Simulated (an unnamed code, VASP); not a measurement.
## GaI2 (R3c): VASP beside the unnamed code

Wanted: the spread between two codes on one cell, functional and k mesh. Of the first pair: The structure shown is the start of the unnamed-code relaxation below; VASP solves that cell, so the two are compared at the walk's first step.

Program: the unnamed code. Level of theory: plane waves, with VASP 6.6.1 beside it; PBEsol. Results are calculated unless marked as measured.

## Step 1: The starting structure

It takes space group R3c (No. 161, trigonal). Conventional cell: a = 25.966 Å, b = 25.966 Å, c = 7.601 Å, α = 90.00°, β = 90.00°, γ = 120.00°. Nearest to Ga lie 3 I at 3.18 to 3.32 Å. Ga has 4 I at 2.56 to 2.60 Å nearest. I has 2 Ga at 2.56 to 3.32 Å nearest. I has 2 Ga at 2.57 to 3.32 Å nearest. I has 1 Ga at 2.60 Å nearest. Nearest to I lie 2 Ga at 2.56 to 3.18 Å. Farther neighbours and most contacts between anions are not listed.

## Step 2: unnamed code: relaxation, PBEsol

The unnamed code runs on its default PAW (the set named soft_2) files.

The two programs are compared at the cell with which this relaxation starts, whose forces are those of its first step.

The input, input.yaml:

```yaml
crystal:
  lattice:
    - [12.9828892, 7.4956746, 2.5337539]
    - [-12.9828892, 7.4956746, 2.5337539]
    - [0.0, -14.9913492, 2.5337539]
  atoms:
    - { symbol: Ga, position: [0.05885042, 0.74923581, 0.89772653] }
    - { symbol: Ga, position: [0.89519684, 0.70417243, 0.085656] }
    - { symbol: Ga, position: [0.585656, 0.20417243, 0.39519684] }
    - { symbol: Ga, position: [0.085656, 0.89519684, 0.70417243] }
    - { symbol: Ga, position: [0.24923581, 0.55885042, 0.39772653] }
    - { symbol: Ga, position: [0.39772653, 0.24923581, 0.55885042] }
    - { symbol: Ga, position: [0.55885042, 0.39772653, 0.24923581] }
    - { symbol: Ga, position: [0.39519684, 0.585656, 0.20417243] }
    - { symbol: Ga, position: [0.89772653, 0.05885042, 0.74923581] }
    - { symbol: Ga, position: [0.20417243, 0.39519684, 0.585656] }
    - { symbol: Ga, position: [0.74923581, 0.89772653, 0.05885042] }
    - { symbol: Ga, position: [0.70417243, 0.085656, 0.89519684] }
    - { symbol: I, position: [0.44193433, 0.85282341, 0.78144112] }
    - { symbol: I, position: [0.54791451, 0.9574951, 0.61316847] }
    - { symbol: I, position: [0.59362775, 0.40289857, 0.49966896] }
    - { symbol: I, position: [0.85282341, 0.78144112, 0.44193433] }
    - { symbol: I, position: [0.40052789, 0.65698756, 0.9076753] }
    - { symbol: I, position: [0.09362775, 0.99966896, 0.90289857] }
    - { symbol: I, position: [0.9574951, 0.61316847, 0.54791451] }
    - { symbol: I, position: [0.4574951, 0.04791451, 0.11316847] }
    - { symbol: I, position: [0.28144112, 0.35282341, 0.94193433] }
    - { symbol: I, position: [0.40289857, 0.49966896, 0.59362775] }
    - { symbol: I, position: [0.65698756, 0.9076753, 0.40052789] }
    - { symbol: I, position: [0.4076753, 0.15698756, 0.90052789] }
    - { symbol: I, position: [0.78144112, 0.44193433, 0.85282341] }
    - { symbol: I, position: [0.61316847, 0.54791451, 0.9574951] }
    - { symbol: I, position: [0.90289857, 0.09362775, 0.99966896] }
    - { symbol: I, position: [0.49966896, 0.59362775, 0.40289857] }
    - { symbol: I, position: [0.15698756, 0.90052789, 0.4076753] }
    - { symbol: I, position: [0.9076753, 0.40052789, 0.65698756] }
    - { symbol: I, position: [0.99966896, 0.90289857, 0.09362775] }
    - { symbol: I, position: [0.35282341, 0.94193433, 0.28144112] }
    - { symbol: I, position: [0.11316847, 0.4574951, 0.04791451] }
    - { symbol: I, position: [0.90052789, 0.4076753, 0.15698756] }
    - { symbol: I, position: [0.04791451, 0.11316847, 0.4574951] }
    - { symbol: I, position: [0.94193433, 0.28144112, 0.35282341] }
basis:
  ecutwfc: 420
  xc_grid: 2
hamiltonian:
  xc: pbesol
kpoints:
  mp_grid: { grid: [4, 4, 4] }
scf:
  occupations: { method: fermi_dirac, width: 0.01 }
  max_iter: 150
output:
  forces: true
  stress: true
relax:
  f_tol: 0.01
  max_steps: 60
  cell: {}
checkpoint:
  write: "../pbesol.run"
  compress: false
  write_wavefunctions: false
  write_every: 100000
```

On the command line:

```
dft run input.yaml --threads 8 --pin off --max-ram 13189MiB --backend cpu --events-out ev --progress --plain --runs-dir out
```

Numbers of over 12 decimals in the logs are rounded to 6 here.

Output:

```text
basis.fft_grid_basis auto: the FFT boxes are laid along the combinations [[1, 1, 1], [0, 1, 0], [0, 0, 1]] of the cell's own vectors, 7.601, 15.204 and 15.204 Å long. The dense box has 54×108×108 points. Along the cell's own vectors, as sized, it would have 108×108×108, 2.00 times as many. Of the 6 symmetry operations that the crystal satisfies within crystal.symmetry.tolerance (time reversal apart; of a slab, those  [...]
Engine: dft, x86_64-unknown-linux-gnu
Pseudopotentials: kind: paw
Pseudopotential: Ga, paw, valence charge 13, recommended cutoff 420 eV (normal), Ga.paw
Pseudopotential: I, paw, valence charge 17, recommended cutoff 420 eV (normal), I.paw
Functional definition: PBEsol
  exchange = pbesol_x
  correlation = pbesol_c
Crystal: 36 atoms, lattice volume = 1479.441 Å³
Basis set: ecut = 420 eV, 28995 PW (Γ), FFT grids on a1+a2+a3, a2, a3, exchange–correlation on 108×216×216 points (8 copies of the dense FFT grid, shifted against one another)
Bands: 339, of which v1, the nominal top of the filled ones, is band 282 counted from 1 (281 counted from 0)
Symmetry: 6 space group operations
Space group: R3c (ITA 161), of the structure as read, at distance tolerance 1.1e-4 Å
k-points: 13 of 64 (time reversal used)
Non-local potential: Ga, projectors of the file, l = 0: 2, l = 1: 2, l = 2: 3, l = 3: 1
Non-local potential: I, projectors of the file, l = 0: 2, l = 1: 2, l = 2: 2, l = 3: 2
PAW form: soft (Blöchl's): semilocal exchange-correlation on the pseudo side does not see the compensation charge
PAW frozen core: Ga, regenerated for the run's functional, and the local potential with it (the file was generated under x = pbe(κ = 0.804, μ = 0.219515), c = pbe(β = 0.066725))
PAW frozen core: I, regenerated for the run's functional, and the local potential with it (the file was generated under x = pbe(κ = 0.804, μ = 0.219515), c = pbe(β = 0.066725))
PAW one-centre angular grid: Ga, 590 points (default); XC on 64 Gauss nodes
PAW one-centre angular grid: I, 590 points (default); XC on 64 Gauss nodes
Initial density: superposition of atomic densities (neutral atoms: chi_scale 0, normalization atom), corrected by the library's trained network
Initial wavefunctions: pseudopotential atomic-orbital guess
Functional: x = pbesol(κ = 0.804, μ = 0.123457), c = pbesol(β = 0.046)
SCF iter   1: F=—  HF=-223308.155060 eV  |F-HF|=—  |Δ(HF+E_count)|=         —  Δρ=2.00e-3  dr2=9.83e-2  ethr=1.77e-3  ⟨swp⟩=6.2  Hψ=17408  notcnv=0  defer=268
preconditioner: auto → Resta (q_TF=auto, 2.323 Å⁻¹)  ε∞=2.8  [insulator: Δε(μ)=2.167 eV  Ē_g=12.817 eV  σ=0.010 eV  W_gap=1.00  n_scr=306 (ndim 8)  ℏωp=17.4 eV  f_vac=0.166  D(μ)=0.00/eV (n_scr^D=0)  ε∞_Penn≈2.8]
SCF iter   2: F=—  HF=-223308.122615 eV  |F-HF|=—  |Δ(HF+E_count)|=   3.24e-2  Δρ=1.27e-3  dr2=2.37e-2  ethr=1.74e-5  ⟨swp⟩=3.0  Hψ=7327  notcnv=0  defer=663
SCF iter   3: F=—  HF=-223308.124463 eV  |F-HF|=—  |Δ(HF+E_count)|=   1.85e-3  Δρ=4.31e-4  dr2=3.56e-3  ethr=4.20e-6  ⟨swp⟩=2.0  Hψ=7488  notcnv=0  defer=663
SCF iter   4: F=—  HF=-223308.123495 eV  |F-HF|=—  |Δ(HF+E_count)|=   9.68e-4  Δρ=1.97e-4  dr2=5.99e-4  ethr=6.32e-7  ⟨swp⟩=2.0  Hψ=5928  notcnv=0  defer=663
SCF iter   5: F=—  HF=-223308.123900 eV  |F-HF|=—  |Δ(HF+E_count)|=   4.06e-4  Δρ=7.38e-5  dr2=1.04e-4  ethr=1.06e-7  ⟨swp⟩=2.0  Hψ=7410  notcnv=0  defer=663
SCF iter   6: F=—  HF=-223308.123889 eV  |F-HF|=—  |Δ(HF+E_count)|=   1.15e-5  Δρ=2.04e-5  dr2=7.32e-6  ethr=1.84e-8  ⟨swp⟩=2.0  Hψ=7410  notcnv=0  defer=663
SCF iter   7: F=—  HF=-223308.123410 eV  |F-HF|=—  |Δ(HF+E_count)|=   4.79e-4  Δρ=1.11e-5  dr2=2.23e-6  ethr=1.30e-9  ⟨swp⟩=2.0  Hψ=7176  notcnv=0  defer=663
SCF iter   8: F=—  HF=-223308.123410 eV  |F-HF|=—  |Δ(HF+E_count)|=   5.39e-8  Δρ=3.22e-6  dr2=2.33e-7  ethr=3.95e-10  ⟨swp⟩=2.0  Hψ=5850  notcnv=0  defer=663
SCF iter   9: F=-223308.123410 eV  HF=-223308.123410 eV  |F-HF|=7.07e-8  |Δ(HF+E_count)|=   5.09e-7  Δρ=1.25e-6  dr2=4.08e-8  ethr=1.77e-11  ⟨swp⟩=4.0  Hψ=13897  notcnv=0
SCF 1 converged in 9 iterations: F = -223308.123410 eV  dr2 = 4.08e-8
  greatest PAW one-centre occupation: 0.999 electrons in one spin orbital (limit 2), on the I atom at site 33 (counted from 0), in its partial waves of l = 2
relax step   1: F+E_penalty+E_count = -223308.12341040 eV  Δ(F+E_penalty+E_count) = +0.000e0 eV  max|allowed force component| = 1.039e-1 eV/Å  Δτ_max = 0.0000 Å  P = -0.628 GPa  Ω = 1479.441 Å³  (9 SCF iters, dr2 threshold 1.00e-7 eV, accepted)
Crystal: 36 atoms, lattice volume = 1415.300 Å³
[...]
iter 1 solved again at ethr=2.55e-7 eV; its pass at ethr=3.10e-3 eV (dr2=1.44e-3 eV) is discarded
SCF iter   1: F=—  HF=-223308.399499 eV  |F-HF|=—  |Δ(HF+E_count)|=         —  Δρ=6.64e-5  dr2=1.42e-5  ethr=2.55e-7  ⟨swp⟩=7.9  Hψ=29907  notcnv=0
preconditioner: auto → Resta (q_TF=auto, 2.354 Å⁻¹)  ε∞=3.0  [insulator: Δε(μ)=1.989 eV  Ē_g=12.923 eV  σ=0.010 eV  W_gap=1.00  n_scr=306 (ndim 8)  ℏωp=18.1 eV  f_vac=0.124  D(μ)=0.00/eV (n_scr^D=0)  ε∞_Penn≈3.0]
SCF iter   2: F=—  HF=-223308.399401 eV  |F-HF|=—  |Δ(HF+E_count)|=   9.81e-5  Δρ=4.87e-5  dr2=1.23e-5  ethr=2.53e-9  ⟨swp⟩=2.0  Hψ=8073  notcnv=0
[...]
SCF converged after 7 iterations
Free energy (F): -223308.399402 eV
Harris-Foulkes:  -223308.399402 eV  (|F-HF|=5.82e-11)
Internal energy: -223308.399402 eV  (E = F + TS)
E sigma→0 (E₀):  -223308.399402 eV
Fermi energy:    5.453549 eV
--- Per-component energies (eV) ---
  E_band       = -10683.934546
  E_kinetic    = 5901.113994
  E_local      = -80241.570893  (includes V_loc(G=0)·N_el)
  E_nonlocal   = 2953.984224
  E_hartree    = 39667.393850
  E_xc         = -3860.512955
  E_vxc        = -3757.597762  (∫ρ·V_xc dr)
  E_paw        = -137031.607841  (= ΣΔE_a)
  E_vpaw       = -14874.650501  (= ΣTr[D̂ρ^β])
  E_aug_tail   = -0.001112  (compensation charges beyond the density's cutoff)
  E_ewald      = -50717.445813
  E_core_change = 20.247143  (= ΣΔE_core)
  E_smearing   = -0.000000  (= −TS)
  E_closure    = -0.000000  (closes the sum)
  Σ components = -223308.399402   (vs F -223308.399402, Δ=0.00e0)
--- Forces (eV/Å), atoms counted from 1 ---
  atom   1  Ga    -0.00101664    -0.00005695     0.00057663
  atom   2  Ga     0.00100713    -0.00047785    -0.00131344
  atom   3  Ga     0.00091740    -0.00063328    -0.00131344
  atom   4  Ga    -0.00008973     0.00111113    -0.00131344
  atom   5  Ga     0.00101664    -0.00005695     0.00057663
  atom   6  Ga    -0.00045900     0.00090891     0.00057663
  atom   7  Ga    -0.00055764    -0.00085196     0.00057663
  atom   8  Ga     0.00008973     0.00111113    -0.00131344
  atom   9  Ga     0.00055764    -0.00085196     0.00057663
  atom  10  Ga    -0.00100713    -0.00047785    -0.00131344
  atom  11  Ga     0.00045900     0.00090891     0.00057663
  atom  12  Ga    -0.00091740    -0.00063328    -0.00131344
  atom  13  I     -0.00031754     0.00116648     0.00133038
  atom  14  I     -0.00021383     0.00009025    -0.00053427
  atom  15  I     -0.00052891     0.00071940     0.00054002
  atom  16  I      0.00116897    -0.00030824     0.00133038
  atom  17  I      0.00043570     0.00001301    -0.00059933
  atom  18  I      0.00035856    -0.00081775     0.00054002
  atom  19  I      0.00018508     0.00014006    -0.00053427
  atom  20  I      0.00021383     0.00009025    -0.00053427
  atom  21  I     -0.00116897    -0.00030824     0.00133038
  atom  22  I      0.00088747     0.00009835     0.00054002
  atom  23  I     -0.00020659    -0.00038384    -0.00059933
  atom  24  I      0.00020659    -0.00038384    -0.00059933
[...]
atom  29  I     -0.00043570     0.00001301    -0.00059933
  atom  30  I     -0.00022912     0.00037083    -0.00059933
  atom  31  I     -0.00088747     0.00009835     0.00054002
  atom  32  I      0.00031754     0.00116648     0.00133038
  atom  33  I     -0.00018508     0.00014006    -0.00053427
  atom  34  I      0.00022912     0.00037083    -0.00059933
  atom  35  I     -0.00002876    -0.00023031    -0.00053427
  atom  36  I      0.00085143    -0.00085824     0.00133038
  max |Σ_I F_I| component: 8.96e-8 eV/Å
--- Stress (GPa, compression-positive) ---
        0.000205      -0.000000      -0.000000
       -0.000000       0.000205       0.000000
       -0.000000       0.000000       0.003310
  P = ⅓ Tr σ = 0.0012 GPa (0.012 kbar)
--- Relaxed structure (12 steps of the walk, 10 accepted, 1 SCFs on fresh bases) ---
  F+E_penalty+E_count = -223308.39940213 eV   max|allowed force component| = 1.330e-3 eV/Å   (the final SCF, on the basis selected at the relaxed cell)
  cell:  # Å, volume = 1368.0082 Å³
    - [12.569792, 7.257173, 2.499435]
    - [-12.569792, 7.257173, 2.499435]
    - [-4.2536023843897424e-18, -14.514345, 2.499435]
  atoms:
    - { symbol: Ga, position: [0.056903, 0.750163, 0.882814] }
    - { symbol: Ga, position: [0.897358, 0.701945, 0.086950] }
    - { symbol: Ga, position: [0.586950, 0.201945, 0.397358] }
    - { symbol: Ga, position: [0.086950, 0.897358, 0.701945] }
    - { symbol: Ga, position: [0.250163, 0.556903, 0.382814] }
    - { symbol: Ga, position: [0.382814, 0.250163, 0.556903] }
    - { symbol: Ga, position: [0.556903, 0.382814, 0.250163] }
    - { symbol: Ga, position: [0.397358, 0.586950, 0.201945] }
    - { symbol: Ga, position: [0.882814, 0.056903, 0.750163] }
    - { symbol: Ga, position: [0.201945, 0.397358, 0.586950] }
    - { symbol: Ga, position: [0.750163, 0.882814, 0.056903] }
    - { symbol: Ga, position: [0.701945, 0.086950, 0.897358] }
    - { symbol: I, position: [0.424088, 0.840475, 0.765800] }
    - { symbol: I, position: [0.566938, 0.970304, 0.620131] }
    - { symbol: I, position: [0.595349, 0.407219, 0.507568] }
    - { symbol: I, position: [0.840475, 0.765800, 0.424088] }
    - { symbol: I, position: [0.398313, 0.662331, 0.912351] }
    - { symbol: I, position: [0.095349, 1.007568, 0.907219] }
    - { symbol: I, position: [0.970304, 0.620131, 0.566938] }
    - { symbol: I, position: [0.470304, 0.066938, 0.120131] }
    - { symbol: I, position: [0.265800, 0.340475, 0.924088] }
    - { symbol: I, position: [0.407219, 0.507568, 0.595349] }
    - { symbol: I, position: [0.662331, 0.912351, 0.398313] }
    - { symbol: I, position: [0.412351, 0.162331, 0.898313] }
    - { symbol: I, position: [0.765800, 0.424088, 0.840475] }
    - { symbol: I, position: [0.620131, 0.566938, 0.970304] }
    - { symbol: I, position: [0.907219, 0.095349, 1.007568] }
    - { symbol: I, position: [0.507568, 0.595349, 0.407219] }
    - { symbol: I, position: [0.162331, 0.898313, 0.412351] }
    - { symbol: I, position: [0.912351, 0.398313, 0.662331] }
    - { symbol: I, position: [1.007568, 0.907219, 0.095349] }
    - { symbol: I, position: [0.340475, 0.924088, 0.265800] }
    - { symbol: I, position: [0.120131, 0.470304, 0.066938] }
    - { symbol: I, position: [0.898313, 0.412351, 0.162331] }
    - { symbol: I, position: [0.066938, 0.120131, 0.470304] }
    - { symbol: I, position: [0.924088, 0.265800, 0.340475] }
```

Wall time 13 min (8 threads of Intel Xeon Platinum 8559C (Emerald Rapids), shared host); peak memory 9.5 GiB.

## Step 3: VASP: single point, PBEsol, start cell, pair 1

The same cell, functional, mesh and smearing now go to VASP, with its own data sets.

Lines of VASP's logs that name or quote its potential files are left out.

The input, INCAR:

```
SYSTEM = GaI2
PREC = Accurate
ENCUT = 400
EDIFF = 1E-06
NELM = 120
ISMEAR = -1
SIGMA = 0.01
LREAL = Auto
ALGO = Normal
GGA = PS
NBANDS = 188
LORBIT = 11
LWAVE = .FALSE.
LCHARG = .FALSE.
ISIF = 2
LASPH = .TRUE.
GGA_COMPAT = .FALSE.
EFERMI = MIDGAP
KPAR = 4
```

The input, POSCAR:

```
GaI2
1.0
   12.9828890000      7.4956750000      2.5337540000
  -12.9828890000      7.4956750000      2.5337540000
    0.0000000000    -14.9913490000      2.5337540000
Ga I
12 24
Direct
    0.0588504275      0.7492358263      0.8977265442
    0.8951967771      0.7041723449      0.0856559436
    0.5856559275      0.2041723455      0.3951967925
    0.0856559166      0.8951967668      0.7041723822
    0.2492358152      0.5588504164      0.3977265664
    0.3977265438      0.2492357880      0.5588504661
    0.5588504284      0.3977265060      0.2492358635
    0.3951967779      0.5856559277      0.2041723600
    0.8977265556      0.0588504010      0.7492358413
    0.2041723338      0.3951967660      0.5856559658
    0.7492357991      0.8977265549      0.0588504439
    0.7041723344      0.0856559164      0.8951968148
    0.4419343054      0.8528233610      0.7814411279
    0.5479144185      0.9574949826      0.6131684088
    0.5936277736      0.4028985761      0.4996690189
    0.8528233524      0.7814410892      0.4419343528
    0.4005278961      0.6569875331      0.9076753510
    0.0936277533      0.9996690050      0.9028986103
    0.9574949714      0.6131683735      0.5479144650
    0.4574951252      0.0479145612      0.1131685181
    0.2814411003      0.3528233635      0.9419343306
    0.4028986064      0.4996689785      0.5936277837
    0.6569875540      0.9076752861      0.4005279401
    0.4076752972      0.1569875651      0.9005279178
    0.7814410904      0.4419342980      0.8528234060
    0.6131683729      0.5479144067      0.9574950302
    0.9028985872      0.0936277847      0.9996689966
    0.4996689554      0.5936277807      0.4028986325
    0.1569875442      0.9005279072      0.4076753287
    0.9076753027      0.4005278565      0.6569876210
    0.9996689674      0.9028985953      0.0936278060
    0.3528233721      0.9419343165      0.2814411057
    0.1131685161      0.4574951140      0.0479145743
    0.9005279061      0.4076752753      0.1569875988
    0.0479145494      0.1131685156      0.4574951396
    0.9419342869      0.2814410793      0.3528234282
```

The input, KPOINTS:

```
Automatic mesh
0
Gamma
4 4 4
0 0 0
```

The projector-augmented-wave data sets are Ga_d and I (PBE family, release 64).

On the command line:

```
mpirun -np 4 vasp_std
```

Output:

```text
[banner, memory and clock lines left out]
running    4 mpi-ranks, on    1 nodes
[...]
|                                                                             |
|               ----> ADVICE to this user running VASP <----                  |
|                                                                             |
|     You enforced a specific xc type in the INCAR file but a different       |
|     [... a line on the potential file left out ...]
|     I HOPE YOU KNOW WHAT YOU ARE DOING!                                     |
|                                                                             |

 LDA part: xc-table for (Slater+PW92), standard interpolation
 POSCAR, INCAR and KPOINTS ok, starting setup
[...]
entering main loop
       N       E                     dE             d eps       ncg     rms          rms(c)
DAV:   1     0.287425381462E+04    0.28743E+04   -0.11012E+05  4944   0.150E+03
DAV:   2     0.422080457879E+03   -0.24522E+04   -0.23806E+04  6328   0.402E+02
DAV:   3    -0.488942190333E+02   -0.47097E+03   -0.45703E+03  6072   0.164E+02
DAV:   4    -0.959041822932E+02   -0.47010E+02   -0.46507E+02  6496   0.495E+01
[...]
DAV:  14    -0.970185938055E+02   -0.64330E-04   -0.80907E-05  5488   0.190E-02    0.570E-02
DAV:  15    -0.970185861333E+02    0.76723E-05   -0.35833E-05  5896   0.144E-02    0.260E-02
DAV:  16    -0.970185855950E+02    0.53828E-06   -0.49294E-06  4800   0.497E-03
   1 F= -.97018586E+02 E0= -.97018586E+02  d E =0.000000E+00
```

OUTCAR, selected parts (step 3):

```text
  Total       -6.2481048     -6.2481052     -6.5589519      0.0000000     -0.0000009     -0.0000000
  in kB       -6.7664538     -6.7664542     -7.1030890      0.0000000     -0.0000009     -0.0000000
  external PRESSURE =      -6.8786656 kB  Pullay stress =       0.0000000 kB

 POSITION                                       TOTAL-FORCE (eV/Angst)
 -----------------------------------------------------------------------------------
     -8.96320     -7.40098      4.32211        -0.003211      0.017713     -0.007306
      2.48005     10.70425      4.26944         0.025328     -0.029912     -0.002473
      4.95276     -0.00424      3.00256         0.038568     -0.006979     -0.002473
    -10.51018     -3.20434      4.26944         0.013240      0.036890     -0.002473
     -4.01969      0.09469      3.05523         0.003211      0.017713     -0.007306
      1.92784     -3.52850      3.05523        -0.016945     -0.006076     -0.007306
      2.09185      3.43381      3.05523         0.013735     -0.011637     -0.007306
     -2.47271      4.29133      3.00256        -0.013240      0.036890     -0.002473
     10.89104     -4.06187      4.32211        -0.013735     -0.011637     -0.007306
     -2.48005     -4.28710      3.00256        -0.025328     -0.029912     -0.002473
     -1.92784     11.46285      4.32211         0.016945     -0.006076     -0.007306
      8.03013     -7.49991      4.26944        -0.038568     -0.006979     -0.002473
     -5.33453     -2.00977      5.26058         0.073893      0.017696     -0.009323
     -5.31754      2.09184      5.36796         0.101105     -0.003857      0.003733
[...]
-----------------------------------------------------------------------------------
    total drift:                                0.004448      0.008010     -0.001763

  FREE ENERGIE OF THE ION-ELECTRON SYSTEM (eV)
  ---------------------------------------------------
  free  energy   TOTEN  =       -97.0185855950 eV

  energy  without entropy=      -97.0185855950  energy(sigma->0) =      -97.01858559

[... 3 further parts left out ...]
[key lines of the parts left out:]
E-fermi :   2.3586
```

The gap is read on the k-mesh alone, so it is an upper bound where the band edges lie off the mesh.

(Part 1 of 2 ends here.)

[Lines on the potential files, build, host, timing and source positions are cut from VASP's logs without a mark.]

[Logs are printed without paths, hosts, clocks, repeated set-up lines and the standing remarks that a program may print on its own settings, such as how far it seeks lower states.]

[Hosts, paths, dates, database ids (printed as entryN), source tags and the programs' standing remarks are cut or masked in the printed files.]

[VASP runs that did not converge can be left out without a line of their own.]
